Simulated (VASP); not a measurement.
Here is a VASP 6.6.1 calculation.

INCAR

```
SYSTEM = CuF2
ALGO = Normal ; EDIFF = 1E-6
ENCUT = 520 ; GGA = PE
ISIF = 2 ; ISMEAR = 0
ISPIN = 2 ; LASPH = .True.
LCHARG = .False. ; LMAXMIX = 4
LORBIT = 11 ; LREAL = .False.
LWAVE = .False. ; MAGMOM = 0.68 -0.68 0 0 0 0
NBANDS = 38 ; NELM = 150
PREC = Accurate ; SIGMA = 0.1
```

The input KPOINTS:

```
k-points
0
Gamma
  6 4 4
  0 0 0
```

Contents of POSCAR:

```
CuF2
1.0
    3.4674999451     -0.0002245756      0.0665599467
   -0.0003086287      4.6196870898      0.0000176506
   -2.7419356598      0.0002014204      4.6026658736
Cu F
2 4
Direct
    0.5000000000      0.5000000000      0.5000000000
    0.5000000000      0.0000000000      0.0000000000
    0.7342159505      0.2042905696      0.7907669109
    0.2659200657      0.7042312483      0.7092935975
    0.7340799343      0.2957687517      0.2907064025
    0.2657840495      0.7957094304      0.2092330891
```

Potentials or basis: VASP PAW PBE potentials, release 64 (Cu, F).

Command:

```sh
$ cat potpaw_PBE.64/Cu/POTCAR potpaw_PBE.64/F/POTCAR > POTCAR
$ mpirun -np 1 vasp_std > vasp.out
```

(1) Estimate the largest force.

(2) What does it give for the pressure?

## Answers

(1) 0.047 eV/Å.

(2) 0.3 GPa.

The PBE single point behind this (6 atoms in its input) took 2.1 min of wall time on one MPI rank of Intel Xeon 6975P-C (Granite Rapids). The host was shared with other jobs, which can slow a run.
